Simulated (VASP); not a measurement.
The cell holds one Pd (fcc) (111) slab, with vacuum along c, ions free to move until forces fall under 0.03 eV/Å, no reconstruction beyond this cell, dipole correction on.

Input:

```
CELL_PARAMETERS angstrom
      2.78821     0.00000     0.00000
     -1.39410     2.41466     0.00000
      0.00000     0.00000    31.14078
ATOMIC_POSITIONS crystal
  Pd 0.00000 0.00000 0.28058
  Pd 0.66667 0.33333 0.35396
  Pd 0.33333 0.66667 0.42689
  Pd 0.00000 0.00000 0.50000
  Pd 0.66667 0.33333 0.57311
  Pd 0.33333 0.66667 0.64604
  Pd 0.00000 0.00000 0.71942
```

Method: PBE GGA, VASP's PBE PAW potentials (set 64) (plane waves; VASP 6.6.1). Run with 400 eV cut-off, 11×11×1 Γ-centred mesh, first-order Methfessel-Paxton smearing of 0.10 eV, potentials Pd.

Slab and bulk use different k-meshes, so the surface energy is good to a few per cent at best.

| Quantity | Value |
|---|---|
| surface energy | 1.40 J/m² |
| work function | 5.25 eV |
| band gap (on the k-mesh) | none (metal, semimetal or under 0.01 eV) |

Measured: work function 5.67 eV (computed value off by -0.42 eV), as given by Abhirup Patra et al., Proceedings of the National Academy of Sciences (2017), arXiv:1702.08515.

The cell is a thin slab with vacuum, built from Pd (fcc): (111) face.
